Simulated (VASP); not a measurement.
# FePSe3 with r2SCAN: from relaxation to properties, part 4 of 6

Aim: relax FePSe3 with r2SCAN, compute its properties on that cell and hold them against experiment. The start is a computed cell from the Materials Project.

VASP 6.6.1; r2SCAN, spin-polarised from a ferromagnetic start; plane waves and PAW (Fe, P, Se).

Still holding for the runs below: The magnetic state follows from one typed start and may not be the lowest. Experiment finds antiferromagnetic order in this phase (below 122 K, arxiv:2207.08589), so this ferromagnetic run describes another state.

So far. Step 2 (Relaxing cell and atoms (r2SCAN)): It ends with a largest force of 0.007 eV/Å and a pressure of 0.02 GPa. Step 3 (Second relaxation): It ends with a largest force of 0.010 eV/Å and a pressure of 0.04 GPa. The volume moved by under 0.01 %: the run met its threshold at the first step. The relaxed cell has a = 6.267, c = 20.468 Å (conventional setting).

## 4. Density, ELF and potential (r2SCAN)

The relaxed cell gets a fresh self-consistent run, on a basis set for its own volume, to fix the density and to check the remaining stress.

Input file INCAR:

```
SYSTEM = FePSe3
PREC = Accurate
ENCUT = 400
EDIFF = 1E-06
NELM = 100
ISMEAR = 0
SIGMA = 0.05
LREAL = .FALSE.
ALGO = Normal
METAGGA = R2SCAN
LASPH = .TRUE.
NBANDS = 50
ISPIN = 2
MAGMOM = 3 3 0 0 0 0 0 0 0 0
LMAXMIX = 4
LORBIT = 11
LWAVE = .FALSE.
LCHARG = .TRUE.
ISIF = 2
LELF = .TRUE.
LVHAR = .TRUE.
```

Input file POSCAR:

```
FePSe3
1.0
    3.1337250483      1.8092555378      6.8225313530
   -3.1337237818      1.8092577314      6.8225313530
   -0.0000012665     -3.6185132692      6.8225313530
Fe P Se
2 2 6
Direct
    0.1667007289      0.1667007289      0.1667007289
    0.8332992711      0.8332992711      0.8332992711
    0.4462636254      0.4462636254      0.4462636254
    0.5537363746      0.5537363746      0.5537363746
    0.7603686243      0.0796234586      0.4199145506
    0.0796234586      0.4199145506      0.7603686243
    0.4199145506      0.7603686243      0.0796234586
    0.2396313757      0.9203765414      0.5800854494
    0.9203765414      0.5800854494      0.2396313757
    0.5800854494      0.2396313757      0.9203765414
```

Input file KPOINTS:

```
Automatic mesh
0
Gamma
4 4 4
0 0 0
```

The projector-augmented-wave data sets are Fe, P and Se (PBE family, release 64).

Command:

```console
> mpirun -np 8 vasp_std
```

The log of the run:

```text
[banner, memory and clock lines left out]
running    8 mpi-ranks, on    1 nodes
 distrk:  each k-point on    8 cores,    1 groups
 distr:  one band on    1 cores,    8 groups

 POSCAR found type information on POSCAR FeP Se
 POSCAR found :  3 types and      10 ions
 [... a notice as in an earlier step ...]

 [... a notice as in an earlier step ...]

 LDA part: xc-table for (None), standard interpolation
|                                                                             |
|           W    W    AA    RRRRR   N    N  II  N    N   GGGG   !!!           |
|           W    W   A  A   R    R  NN   N  II  NN   N  G    G  !!!           |
|           W    W  A    A  R    R  N N  N  II  N N  N  G       !!!           |
|           W WW W  AAAAAA  RRRRR   N  N N  II  N  N N  G  GGG   !            |
|           WW  WW  A    A  R   R   N   NN  II  N   NN  G    G                |
|           W    W  A    A  R    R  N    N  II  N    N   GGGG   !!!           |
|                                                                             |
|     The number of bands has been changed from the values supplied in        |
|     The orbitals not found in the WAVECAR file will be initialized with     |
|     random numbers, which is usually adequate. For correlated               |
|     calculations, however, you should redo the groundstate calculation.     |
|     I found NBANDS = 50. Now, NBANDS = 56.                                  |
|                                                                             |

 POSCAR, INCAR and KPOINTS ok, starting setup
 FFT: planning ... GRIDC
 FFT: planning ... GRID_SOFT
 FFT: planning ... GRID
 WAVECAR not read
 entering main loop
       N       E                     dE             d eps       ncg     rms          rms(c)
DAV:   1     0.300757046068E+03    0.30076E+03   -0.20621E+04  3136   0.829E+02
DAV:   2    -0.104076532947E+03   -0.40483E+03   -0.36952E+03  3360   0.207E+02
DAV:   3    -0.147926105624E+03   -0.43850E+02   -0.42112E+02  4064   0.816E+01
DAV:   4    -0.149290957878E+03   -0.13649E+01   -0.13532E+01  3792   0.166E+01
DAV:   5    -0.149330771188E+03   -0.39813E-01   -0.39771E-01  4056   0.257E+00    0.296E+01
DAV:   6    -0.163820045727E+03   -0.14489E+02   -0.13924E+02  4176   0.937E+01    0.794E+01
DAV:   7    -0.133344224963E+03    0.30476E+02   -0.46999E+01  3872   0.878E+01    0.143E+01
DAV:   8    -0.134817235143E+03   -0.14730E+01   -0.55374E+00  4128   0.107E+01    0.905E+00
DAV:   9    -0.134807707040E+03    0.95281E-02   -0.48666E-01  4504   0.382E+00    0.498E+00
DAV:  10    -0.135035451040E+03   -0.22774E+00   -0.19380E-01  4328   0.315E+00    0.362E+00
DAV:  11    -0.134989629047E+03    0.45822E-01   -0.76273E-02  4256   0.329E+00    0.174E+00
DAV:  12    -0.134984552121E+03    0.50769E-02   -0.27391E-02  4576   0.172E+00    0.757E-01
DAV:  13    -0.134981434071E+03    0.31181E-02   -0.15635E-02  4800   0.132E+00    0.214E-01
DAV:  14    -0.134982309717E+03   -0.87565E-03   -0.38382E-03  4728   0.321E-01    0.106E-01
DAV:  15    -0.134982412468E+03   -0.10275E-03   -0.22233E-04  4424   0.124E-01    0.548E-02
DAV:  16    -0.134982427275E+03   -0.14807E-04   -0.45234E-05  3728   0.344E-02    0.425E-02
DAV:  17    -0.134982432013E+03   -0.47373E-05   -0.86248E-06  4152   0.260E-02    0.230E-02
DAV:  18    -0.134982428849E+03    0.31640E-05   -0.86972E-06  3984   0.361E-02    0.503E-03
DAV:  19    -0.134982429136E+03   -0.28683E-06   -0.29102E-06  3168   0.108E-02
   1 F= -.13498243E+03 E0= -.13497964E+03  d E =-.558267E-02  mag=     8.0001
```

The job ended after 2.8 min (8 MPI ranks of Intel Xeon 6975P-C (Granite Rapids), shared host; peak memory 1.6 GiB; 22 min of CPU time).

OUTCAR, selected parts (step 4):

```text
The static configuration has the point symmetry S_6 .

 Found     14 irreducible k-points:

   k-points           NKPTS =     14   k-points in BZ     NKDIM =     14   number of bands    NBANDS=     56

   NELECT =      62.0000    total number of electrons

 E-fermi :   3.5812

 k-point     2 :       0.2500    0.0000   -0.0000
  band No.  band energies     occupation
    ...
     23       1.3347      1.00000
     24       1.6232      1.00000
     25       1.8146      1.00000
     26       3.4062      1.00000
     27       3.4723      0.99896
     28       3.7842      0.00000
     29       4.0221      0.00000
     30       4.5526      0.00000
     31       4.7821      0.00000
     32       5.0030      0.00000
    ...

 k-point     3 :       0.5000    0.0000   -0.0000
  band No.  band energies     occupation
    ...
     23       1.3775      1.00000
     24       1.4836      1.00000
     25       1.9184      1.00000
     26       3.0555      1.00000
     27       3.4508      0.99989
     28       3.7692      0.00000
     29       4.1313      0.00000
     30       4.6418      0.00000
     31       4.7137      0.00000
     32       4.8574      0.00000
    ...

  Total        0.0359555      0.0359555      0.0910391      0.0000003      0.0000000      0.0000000
  in kB        0.2482093      0.2482093      0.6284645      0.0000018      0.0000000      0.0000000
  external PRESSURE =       0.3749610 kB  Pullay stress =       0.0000000 kB

 POSITION                                       TOTAL-FORCE (eV/Angst)
 -----------------------------------------------------------------------------------
     -0.00000      0.00000      3.41196        -0.000000      0.000000     -0.002200
     -0.00000     -0.00000     17.05563        -0.000000      0.000000      0.002200
      0.00000     -0.00000      9.13394        -0.000000      0.000000     -0.004707
     -0.00000      0.00000     11.33365        -0.000000     -0.000000      0.004707
      2.13327      0.00029      8.59575        -0.007525      0.006204      0.000663
     -1.06638     -1.84761      8.59575         0.009135      0.003415      0.000663
     -1.06689      1.84732      8.59575        -0.001611     -0.009619      0.000663
     -2.13327     -0.00029     11.87184         0.007525     -0.006204     -0.000663
      1.06638      1.84761     11.87184        -0.009135     -0.003415     -0.000663
      1.06689     -1.84732     11.87184         0.001611      0.009619     -0.000663
 -----------------------------------------------------------------------------------
    total drift:                               -0.000000      0.000000      0.000000

  FREE ENERGIE OF THE ION-ELECTRON SYSTEM (eV)
  ---------------------------------------------------
  free  energy   TOTEN  =      -134.9824291355 eV

  energy  without entropy=     -134.9768464615  energy(sigma->0) =     -134.97963780

[... 17 parts as in an earlier step ...]

[... 3 further parts left out ...]
```

With spin, VASP writes an ELF for each channel.

This step gave:

| Item | Value |
| --- | --- |
| SCF cycles | 19 |
| bands | 56 |
| pressure | 0.03750 GPa |

Valence electrons inside each PAW sphere by angular momentum. Sphere charges, by row:

```csv
atom,s (e),p (e),d (e),tot (e)
Fe1,0.308,0.334,6.02,6.662
Fe2,0.308,0.334,6.02,6.662
P3,1.008,1.402,0,2.41
P4,1.008,1.402,0,2.41
Se5,1.475,2.371,0.05,3.896
Se6,1.475,2.371,0.05,3.896
Se7,1.475,2.371,0.05,3.896
Se8,1.475,2.371,0.05,3.896
Se9,1.475,2.371,0.05,3.896
Se10,1.475,2.371,0.05,3.896
```

Spin density in the ac plane of the cell as run, not the conventional one, at fractional y = 0.420, with atoms of P and Se within 0.2 Å of it.

Ten even steps from '_' (-1.13 × 1e-2 e/Å³) to '@' (2.89 × 1e-2 e/Å³), each cell a mean:
```
::::------::::--**##**++==----------------::
++--::::::::::--++%%%%##++==------------==++
%%%%**--::::::::==**%%##**++==----------==**
++##@@%%==::::::--++****++++==------------==
--__==@@%%==::::::--====--==++==----------==
++::__==%%**==--::------::::======--------==
++**==--++**==----::----::..--====----------
==++****==----------------::::--==----------
--==++++++--::..::----------------==--------
------======::....::--------------======----
----------==--::..::--------------==++++++==
==----------------::::::----::----==++**##**
##==----------------::::::----::----++##%%@@
@@**==----------------::::----::::--==++%%@@
%%##++--------------------------::::::--++##
++**++------::------------------::::::::----
::------------------------==----::::::::::::
--::::::::::----------------------::::::::--
====--::::::----------------------::::..::--
==++==--::::----====--------------::::....::
::==++--::..::==++++==------------::::::....
```
Columns run along a (7.7 Å), rows up along c (7.7 Å). Atoms in or near the plane, at fractional coordinates: P at (0.45, 0.45), Se at (0.08, 0.76).

ELF of up spins in the ac plane of the cell as run, not the conventional one, at fractional y = 0.420, with atoms of P and Se within 0.2 Å of it. It is the smooth field of the valence electrons, not physical close to the nuclei.

Values, 11 rows by 16 columns, each cell a mean:
```
0.69 0.48 0.22 0.10 0.17 0.52 0.74 0.81 0.80 0.57 0.20 0.03 0.05 0.29 0.59 0.72
0.78 0.82 0.73 0.37 0.10 0.24 0.54 0.70 0.75 0.75 0.62 0.23 0.04 0.36 0.77 0.82
0.80 0.55 0.64 0.69 0.35 0.10 0.26 0.63 0.78 0.76 0.64 0.42 0.11 0.10 0.62 0.89
0.88 0.84 0.66 0.70 0.69 0.47 0.33 0.51 0.72 0.83 0.76 0.47 0.15 0.03 0.13 0.59
0.32 0.65 0.73 0.70 0.80 0.83 0.66 0.72 0.78 0.69 0.62 0.58 0.33 0.13 0.08 0.07
0.23 0.09 0.21 0.32 0.50 0.73 0.54 0.39 0.72 0.77 0.57 0.52 0.54 0.47 0.50 0.48
0.81 0.54 0.13 0.03 0.10 0.34 0.55 0.48 0.50 0.62 0.45 0.23 0.36 0.58 0.74 0.83
0.90 0.86 0.59 0.13 0.01 0.05 0.22 0.46 0.58 0.59 0.44 0.15 0.10 0.38 0.73 0.86
0.82 0.83 0.68 0.26 0.03 0.01 0.03 0.10 0.19 0.25 0.23 0.13 0.06 0.10 0.38 0.66
0.33 0.44 0.40 0.17 0.06 0.12 0.15 0.06 0.05 0.06 0.06 0.05 0.03 0.04 0.08 0.19
0.16 0.14 0.15 0.11 0.16 0.47 0.67 0.57 0.29 0.06 0.03 0.02 0.03 0.07 0.18 0.22
```
Columns run along a (7.7 Å), rows up along c (7.7 Å). Atoms in or near the plane, at fractional coordinates: P at (0.45, 0.45), Se at (0.08, 0.76).

Valence density in the ac plane of the cell as run, not the conventional one, at fractional y = 0.420, with atoms of P and Se within 0.2 Å of it. It is the smooth field of the valence electrons, not physical close to the nuclei.

Values in e/Å³, 11 rows by 16 columns, each cell a mean:
```
0.41 0.26 0.13 0.08 0.09 0.17 0.30 0.37 0.27 0.12 0.04 0.02 0.03 0.10 0.25 0.41
0.69 0.69 0.46 0.17 0.08 0.12 0.27 0.50 0.56 0.37 0.15 0.05 0.03 0.08 0.33 0.71
0.64 0.12 0.53 0.53 0.20 0.10 0.17 0.42 0.69 0.64 0.34 0.12 0.04 0.03 0.15 0.54
0.46 0.67 0.65 0.80 0.58 0.32 0.23 0.33 0.60 0.79 0.59 0.25 0.08 0.03 0.03 0.13
0.07 0.19 0.37 0.53 0.70 0.78 0.60 0.55 0.57 0.59 0.57 0.42 0.20 0.08 0.04 0.03
0.05 0.03 0.05 0.11 0.26 0.57 0.46 0.22 0.64 0.55 0.39 0.36 0.31 0.24 0.18 0.11
0.26 0.10 0.03 0.02 0.04 0.15 0.37 0.36 0.46 0.56 0.29 0.18 0.21 0.33 0.46 0.45
0.66 0.36 0.11 0.03 0.01 0.03 0.09 0.25 0.43 0.45 0.27 0.12 0.09 0.19 0.43 0.68
0.59 0.49 0.23 0.08 0.03 0.01 0.02 0.05 0.10 0.15 0.15 0.10 0.06 0.08 0.18 0.40
0.23 0.27 0.20 0.11 0.06 0.04 0.03 0.03 0.03 0.04 0.05 0.05 0.05 0.05 0.07 0.13
0.13 0.14 0.12 0.10 0.10 0.12 0.14 0.11 0.06 0.03 0.02 0.03 0.04 0.06 0.10 0.12
```
Columns run along a (7.7 Å), rows up along c (7.7 Å). Atoms in or near the plane, at fractional coordinates: P at (0.45, 0.45), Se at (0.08, 0.76).

In this run the pressure is 0.04 GPa, small enough to go on.

(Part 4 of 6 ends here.)

[Lines on the potential files, build, host, timing and source positions are cut from VASP's logs without a mark.]

[Logs are printed without paths, hosts, clocks, repeated set-up lines and the standing remarks that a program may print on its own settings, such as how far it seeks lower states.]

[Hosts, paths, dates, database ids (printed as entryN), source tags and the programs' standing remarks are cut or masked in the printed files.]

[A measured line is paired with the nearest computed mode of its activity, which favours agreement.]

[In band tables of VASP the shares of atoms and orbitals are scaled to a sum of 1 inside the atoms' spheres.]
